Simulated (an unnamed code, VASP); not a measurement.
## Cross-check of AlH3 (Pnnm (measured, COD) AlH3, size series) between VASP and the unnamed code

Wanted: the spread between two codes on one cell, functional and k mesh. Of the first pair: The structure shown is the start of the unnamed-code relaxation below; VASP solves that cell, so the two are compared at the walk's first step.

Calculated with the unnamed code; plane waves, with VASP 6.6.1 beside it; PBEsol.

### 1. The starting structure

The cell holds 192 atoms: 48 Al and 144 H. Cell: a = 10.811 Å, b = 14.716 Å, c = 11.562 Å, α = 90.0°, β = 90.0°, γ = 88.9°. It derives from AlH3 (Pnnm (measured, COD)), repeated 2×2×2. As first built, before any earlier steps moved the atoms or strained the cell (in the runner's words): Pnnm (measured, COD) AlH3 (cell 5.381, 7.356, 5.775, 90, 90, 90), 2 x 2 x 2 conventional cells; ideal positions.

### 2. The unnamed code: relaxation, PBEsol

The unnamed code runs on its default PAW (the set named soft_2) files.

The two programs are compared at the cell with which this relaxation starts, whose forces are those of its first step.

input.yaml

```yaml
crystal:
  lattice:
    - [10.81077, 0.10811, 0.0]
    - [0.14715, 14.71516, 0.0]
    - [0.0, 0.0, 11.56249]
  atoms:
    - { symbol: Al, position: [0.0, 0.0, 0.25] }
    - { symbol: Al, position: [0.25, 0.25, 0.0] }
    - { symbol: Al, position: [0.39468, 0.04307, 0.0] }
    - { symbol: Al, position: [0.10532, 0.45693, 0.0] }
    - { symbol: Al, position: [0.35532, 0.29307, 0.25] }
    - { symbol: Al, position: [0.14468, 0.20693, 0.25] }
    - { symbol: H, position: [0.0, 0.25, 0.25] }
    - { symbol: H, position: [0.25, 0.0, 0.0] }
    - { symbol: H, position: [0.39858, 0.04383, 0.14955] }
    - { symbol: H, position: [0.10142, 0.45617, 0.14955] }
    - { symbol: H, position: [0.35142, 0.29383, 0.10045] }
    - { symbol: H, position: [0.14858, 0.20617, 0.10045] }
    - { symbol: H, position: [0.10142, 0.45617, 0.35045] }
    - { symbol: H, position: [0.39858, 0.04383, 0.35045] }
    - { symbol: H, position: [0.14858, 0.20617, 0.39955] }
    - { symbol: H, position: [0.35142, 0.29383, 0.39955] }
    - { symbol: H, position: [0.05064, 0.07006, 0.0] }
    - { symbol: H, position: [0.44936, 0.42994, 0.0] }
    - { symbol: H, position: [0.19936, 0.32006, 0.25] }
    - { symbol: H, position: [0.30064, 0.17994, 0.25] }
    - { symbol: H, position: [0.33977, 0.1517, 0.0] }
    - { symbol: H, position: [0.16023, 0.3483, 0.0] }
    - { symbol: H, position: [0.41023, 0.4017, 0.25] }
    - { symbol: H, position: [0.08977, 0.0983, 0.25] }
    - { symbol: Al, position: [0.0, 0.0, 0.75] }
    - { symbol: Al, position: [0.25, 0.25, 0.5] }
    - { symbol: Al, position: [0.39468, 0.04307, 0.5] }
    - { symbol: Al, position: [0.10532, 0.45693, 0.5] }
    - { symbol: Al, position: [0.35532, 0.29307, 0.75] }
    - { symbol: Al, position: [0.14468, 0.20693, 0.75] }
[... 156 atom lines left out ...]
    - { symbol: H, position: [0.69936, 0.82006, 0.75] }
    - { symbol: H, position: [0.80064, 0.67994, 0.75] }
    - { symbol: H, position: [0.83977, 0.6517, 0.5] }
    - { symbol: H, position: [0.66023, 0.8483, 0.5] }
    - { symbol: H, position: [0.91023, 0.9017, 0.75] }
    - { symbol: H, position: [0.58977, 0.5983, 0.75] }
kpoints:
  mp_grid: { grid: [1, 1, 1] }
hamiltonian:
  xc: pbesol
scf:
  occupations: { method: fermi_dirac, width: 0.025 }
output:
  forces: true
  eigenvalues: true
  stress: true
relax:
  f_tol: 0.05
  max_steps: 70
```

Launch:

```
$ dft run input.yaml --threads 4 --pin off --max-ram 8192MiB --backend cpu --events-out ev --progress --plain --runs-dir out
```

Numbers of over 12 decimals in the logs are rounded to 6 here.

The log of the run:

```text
Warning: output.stress: scf.convergence.dr2_threshold = 1e-7 eV (the SCF's general default) is looser than the 1.08e-8 eV advised for a printed stress (1e-10 eV for each atom of the cell: 192, of which 108 are counted). What an SCF threshold leaves in a stress goes as its square root, and in the free energy as the threshold itself, and one threshold admits the most on a small cell: [figures from the program's tests c [...]
Engine: dft, x86_64-unknown-linux-gnu
Pseudopotentials: kind: paw
Pseudopotential: Al, paw, valence charge 3, recommended cutoff 420 eV (normal), Al.paw
Pseudopotential: H, paw, valence charge 1, recommended cutoff 420 eV (normal), H.paw
Functional definition: PBEsol
  exchange = pbesol_x
  correlation = pbesol_c
Crystal: 192 atoms, lattice volume = 1839.203 Å³
Basis set: ecut = 420 eV, 35961 PW (Γ), exchange–correlation on 150×200×160 points (8 copies of the dense FFT grid, shifted against one another)
Bands: 336, of which v1, the nominal top of the filled ones, is band 144 counted from 1 (143 counted from 0)
Symmetry: 32 space group operations
Space group: P2/m (ITA 10), of the structure as read, at distance tolerance 1.2e-4 Å
k-points: 1
Non-local potential: Al, projectors of the file, l = 0: 2, l = 1: 2, l = 2: 1
Non-local potential: H, projectors of the file, l = 0: 2, l = 1: 1
PAW form: soft (Blöchl's): semilocal exchange-correlation on the pseudo side does not see the compensation charge
PAW frozen core: Al, regenerated for the run's functional, and the local potential with it (the file was generated under x = pbe(κ = 0.804, μ = 0.219515), c = pbe(β = 0.066725))
PAW one-centre angular grid: Al, 110 points (default); XC on 64 Gauss nodes
PAW one-centre angular grid: H, 110 points (default); XC on 64 Gauss nodes
Initial density: superposition of atomic densities (neutral atoms: chi_scale 0, normalization atom), corrected by the library's trained network
Initial wavefunctions: pseudopotential atomic-orbital guess
Functional: x = pbesol(κ = 0.804, μ = 0.123457), c = pbesol(β = 0.046)
SCF iter   1: F=—  HF=-27428.015290 eV  |F-HF|=—  |Δ(HF+E_count)|=         —  Δρ=7.82e-3  dr2=8.71e-1  ethr=1.77e-3  ⟨swp⟩=6.0  Hψ=1684  notcnv=0  defer=70
preconditioner: auto → Resta (q_TF=auto, 2.003 Å⁻¹)  ε∞=2.8  [insulator: Δε(μ)=3.108 eV  Ē_g=10.911 eV  σ=0.025 eV  W_gap=1.00  n_scr=244 (ndim 8)  ℏωp=14.7 eV  f_vac=0.006  D(μ)=0.00/eV (n_scr^D=0)  ε∞_Penn≈2.8]
SCF iter   2: F=—  HF=-27427.775534 eV  |F-HF|=—  |Δ(HF+E_count)|=   2.40e-1  Δρ=3.41e-3  dr2=1.70e-1  ethr=3.02e-4  ⟨swp⟩=2.0  Hψ=390  notcnv=0  defer=134
SCF iter   3: F=—  HF=-27427.725404 eV  |F-HF|=—  |Δ(HF+E_count)|=   5.01e-2  Δρ=2.86e-4  dr2=1.58e-3  ethr=5.92e-5  ⟨swp⟩=2.0  Hψ=295  notcnv=0  defer=182
SCF iter   4: F=—  HF=-27427.723461 eV  |F-HF|=—  |Δ(HF+E_count)|=   1.94e-3  Δρ=6.10e-5  dr2=7.00e-5  ethr=5.50e-7  ⟨swp⟩=2.0  Hψ=283  notcnv=0  defer=182
iter 5 did not close the SCF: its close was put off for the readings that it lacked (scf_convergence_deferred on its scf_iter line)
SCF iter   5: F=-27427.723538 eV  HF=-27427.723530 eV  |F-HF|=7.42e-6  |Δ(HF+E_count)|=   6.94e-5  Δρ=1.24e-5  dr2=3.80e-6  ethr=2.43e-8  ⟨swp⟩=2.0  Hψ=296  notcnv=0  defer=182
SCF iter   6: F=-27427.723539 eV  HF=-27427.723539 eV  |F-HF|=1.27e-7  |Δ(HF+E_count)|=   8.43e-6  Δρ=2.26e-6  dr2=1.04e-7  ethr=1.32e-9  ⟨swp⟩=18.0  Hψ=3086  notcnv=0
SCF 1 converged in 6 iterations: F = -27427.723539 eV  dr2 = 1.04e-7
  greatest PAW one-centre occupation: 0.398 electrons in one spin orbital (limit 2), on the Al atom at site 171 (counted from 0), in its partial waves of l = 0
relax step   1: F+E_penalty+E_count = -27427.72353865 eV  Δ(F+E_penalty+E_count) = +0.000e0 eV  max|allowed force component| = 1.158e-1 eV/Å  Δτ_max = 0.0000 Å  (6 SCF iters, dr2 threshold 6.25e-5 eV, accepted)
Initial density: handed on by an earlier stage of this run
Initial wavefunctions: those handed on with the density
iter 1 solved again at ethr=1.36e-5 eV; its pass at ethr=3.10e-3 eV (dr2=3.91e-2 eV) is discarded
[...]
- { symbol: H, position: [0.0, 0.75, 0.750000] }
    - { symbol: H, position: [0.25, 0.500000, 0.5] }
    - { symbol: H, position: [0.397973, 0.544290, 0.649607] }
    - { symbol: H, position: [0.102027, 0.955710, 0.649607] }
    - { symbol: H, position: [0.350952, 0.793325, 0.600440] }
    - { symbol: H, position: [0.149048, 0.706675, 0.600440] }
    - { symbol: H, position: [0.102027, 0.955710, 0.850393] }
    - { symbol: H, position: [0.397973, 0.544290, 0.850393] }
    - { symbol: H, position: [0.149048, 0.706675, 0.899560] }
    - { symbol: H, position: [0.350952, 0.793325, 0.899560] }
    - { symbol: H, position: [0.049044, 0.569938, 0.5] }
    - { symbol: H, position: [0.450956, 0.930062, 0.5] }
    - { symbol: H, position: [0.197633, 0.820376, 0.750000] }
    - { symbol: H, position: [0.302367, 0.679624, 0.750000] }
    - { symbol: H, position: [0.339660, 0.651618, 0.5] }
    - { symbol: H, position: [0.160340, 0.848382, 0.5] }
    - { symbol: H, position: [0.410145, 0.901792, 0.750000] }
    - { symbol: H, position: [0.089855, 0.598208, 0.750000] }
    - { symbol: Al, position: [0.5, -4.336808689942018e-19, 0.25] }
    - { symbol: Al, position: [0.750000, 0.250000, 0] }
    - { symbol: Al, position: [0.893886, 0.042783, 0] }
    - { symbol: Al, position: [0.606114, 0.457217, 0] }
    - { symbol: Al, position: [0.854406, 0.293353, 0.25] }
    - { symbol: Al, position: [0.645594, 0.206647, 0.25] }
    - { symbol: H, position: [0.500000, 0.250000, 0.25] }
    - { symbol: H, position: [0.750000, -8.673617379884035e-19, 0] }
    - { symbol: H, position: [0.897973, 0.044290, 0.149607] }
    - { symbol: H, position: [0.602027, 0.455710, 0.149607] }
    - { symbol: H, position: [0.850952, 0.293325, 0.100440] }
    - { symbol: H, position: [0.649048, 0.206675, 0.100440] }
[...]
- { symbol: Al, position: [0.5, -4.336808689942018e-19, 0.750000] }
    - { symbol: Al, position: [0.750000, 0.250000, 0.5] }
    - { symbol: Al, position: [0.893886, 0.042783, 0.5] }
    - { symbol: Al, position: [0.606114, 0.457217, 0.5] }
    - { symbol: Al, position: [0.854406, 0.293353, 0.750000] }
    - { symbol: Al, position: [0.645594, 0.206647, 0.750000] }
[...]
- { symbol: Al, position: [0.500000, 0.500000, 0.25] }
    - { symbol: Al, position: [0.750000, 0.750000, 0] }
    - { symbol: Al, position: [0.893886, 0.542783, 0] }
    - { symbol: Al, position: [0.606114, 0.957217, 0] }
    - { symbol: Al, position: [0.854406, 0.793353, 0.25] }
    - { symbol: Al, position: [0.645594, 0.706647, 0.25] }
[...]
- { symbol: Al, position: [0.500000, 0.500000, 0.750000] }
    - { symbol: Al, position: [0.750000, 0.750000, 0.5] }
    - { symbol: Al, position: [0.893886, 0.542783, 0.5] }
    - { symbol: Al, position: [0.606114, 0.957217, 0.5] }
    - { symbol: Al, position: [0.854406, 0.793353, 0.750000] }
    - { symbol: Al, position: [0.645594, 0.706647, 0.750000] }
[...]
- { symbol: H, position: [0.549044, 0.569938, 0.5] }
    - { symbol: H, position: [0.950956, 0.930062, 0.5] }
    - { symbol: H, position: [0.697633, 0.820376, 0.750000] }
    - { symbol: H, position: [0.802367, 0.679624, 0.750000] }
    - { symbol: H, position: [0.839660, 0.651618, 0.5] }
    - { symbol: H, position: [0.660340, 0.848382, 0.5] }
    - { symbol: H, position: [0.910145, 0.901792, 0.750000] }
    - { symbol: H, position: [0.589855, 0.598208, 0.750000] }
```

Elapsed: 12 s, on 4 threads of AMD EPYC 9R45 (Zen 5), shared host; peak memory 2 GiB.

The column dr2 measures how far the density is from self-consistency, as an energy; F and HF (Harris–Foulkes) agree once it is small.

### 3. VASP: single point, PBEsol, start cell, pair 1

The same cell, functional, mesh and smearing now go to VASP, with its own data sets.

Lines of VASP's logs that name or quote its potential files are left out.

INCAR

```
SYSTEM = AlH3
PREC = Accurate
ENCUT = 400
EDIFF = 1E-06
NELM = 120
ISMEAR = -1
SIGMA = 0.025
LREAL = Auto
ALGO = Normal
GGA = PS
NBANDS = 278
LORBIT = 11
LWAVE = .FALSE.
LCHARG = .FALSE.
ISIF = 2
LASPH = .TRUE.
GGA_COMPAT = .FALSE.
EFERMI = MIDGAP
SYMPREC = 1E-04
```

POSCAR

```
AlH3
1.0
   10.8107700000      0.1081100000      0.0000000000
    0.1471500000     14.7151600000      0.0000000000
    0.0000000000      0.0000000000     11.5624900000
Al H
48 144
Direct
    0.0000000000      0.0000000000      0.2499980541
    0.2500018664      0.2499987970      0.0000000000
    0.3946769522      0.0430733662      0.0000000000
    0.1053174371      0.4569310923      0.0000000000
    0.3553192423      0.2930709851      0.2499980541
    0.1446844905      0.2069266090      0.2499980541
    0.0000000000      0.0000000000      0.7500028108
    0.2500018664      0.2499987970      0.4999961081
    0.3946769522      0.0430733662      0.4999961081
    0.1053174371      0.4569310923      0.4999961081
    0.3553192423      0.2930709851      0.7500028108
    0.1446844905      0.2069266090      0.7500028108
    0.0000022942      0.5000013423      0.2499980541
    0.2500041606      0.7500001393      0.0000000000
    0.3946793389      0.5430679120      0.0000000000
    0.1053197314      0.9569324346      0.0000000000
    0.3553215365      0.7930723274      0.2499980541
    0.1446775338      0.7069280193      0.2499980541
    0.0000022942      0.5000013423      0.7500028108
    0.2500041606      0.7500001393      0.4999961081
    0.3946793389      0.5430679120      0.4999961081
    0.1053197314      0.9569324346      0.4999961081
    0.3553215365      0.7930723274      0.7500028108
    0.1446775338      0.7069280193      0.7500028108
    0.5000013460      0.0000030482      0.2499980541
    0.7500032124      0.2500018452      0.0000000000
    0.8946783907      0.0430696179      0.0000000000
    0.6053188757      0.4569273441      0.0000000000
    0.8553206808      0.2930672369      0.2499980541
    0.6446765856      0.2069297251      0.2499980541
[... 156 atom lines left out ...]
    0.6993607663      0.8200585048      0.7500028108
    0.8006410886      0.6799411418      0.7500028108
    0.8397738480      0.6517028730      0.4999961081
    0.6602280069      0.8482967735      0.4999961081
    0.9102325269      0.9017023778      0.7500028108
    0.5897693279      0.5982972688      0.7500028108
```

KPOINTS

```
Automatic mesh
0
Gamma
1 1 1
0 0 0
```

Potentials, in the order of the species: Al and H (PBE family, release 64).

Launch:

```
$ export OMP_NUM_THREADS=4
$ mpirun -np 1 vasp_gam
```

The log of the run:

```text
[banner, memory and clock lines left out]
running    1 mpi-ranks, on    1 nodes
[...]
Offloading initialized ...    1 GPUs detected
[...]
|                                                                             |
|               ----> ADVICE to this user running VASP <----                  |
|                                                                             |
|     You enforced a specific xc type in the INCAR file but a different       |
|     [... a line on the potential file left out ...]
|     I HOPE YOU KNOW WHAT YOU ARE DOING!                                     |
|                                                                             |

 LDA part: xc-table for (Slater+PW92), standard interpolation
 POSCAR, INCAR and KPOINTS ok, starting setup
[...]
WARNING: random wavefunctions but no delay for mixing, default for NELMDL
 entering main loop
       N       E                     dE             d eps       ncg     rms          rms(c)
DAV:   1     0.859064194181E+03    0.85906E+03   -0.98131E+04   556   0.722E+02
DAV:   2    -0.501636459882E+03   -0.13607E+04   -0.11707E+04   848   0.152E+02
DAV:   3    -0.696149832675E+03   -0.19451E+03   -0.19029E+03   664   0.515E+01
DAV:   4    -0.701484604245E+03   -0.53348E+01   -0.53255E+01   680   0.925E+00
[...]
DAV:  13    -0.666901903282E+03   -0.11542E-04   -0.42112E-05   704   0.107E-02    0.765E-03
DAV:  14    -0.666901909572E+03   -0.62896E-05   -0.12580E-05   600   0.508E-03    0.276E-03
DAV:  15    -0.666901909913E+03   -0.34096E-06   -0.10178E-06   544   0.173E-03
   1 F= -.66690191E+03 E0= -.66690191E+03  d E =0.000000E+00
```

Hardware: 1 × NVIDIA H100 80GB HBM3 (shared with other runs) with 1 MPI rank × 4 threads of AMD EPYC 7R13 (Zen 3), shared host.

Parts of OUTCAR (step 3):

```text
  FREE ENERGIE OF THE ION-ELECTRON SYSTEM (eV)
  ---------------------------------------------------
  free  energy   TOTEN  =      -666.9019099128 eV

  energy  without entropy=     -666.9019099128  energy(sigma->0) =     -666.90190991
```

The run ends at a pressure of -0.57 GPa, with forces up to 0.12 eV/Å.

(Part 1 of 2 ends here.)

[Lines on the potential files, build, host, timing and source positions are cut from VASP's logs without a mark.]

[Logs are printed without paths, hosts, clocks, repeated set-up lines and the standing remarks that a program may print on its own settings, such as how far it seeks lower states.]

[Hosts, paths, dates, database ids (printed as entryN), source tags and the programs' standing remarks are cut or masked in the printed files.]

[VASP runs that did not converge can be left out without a line of their own.]
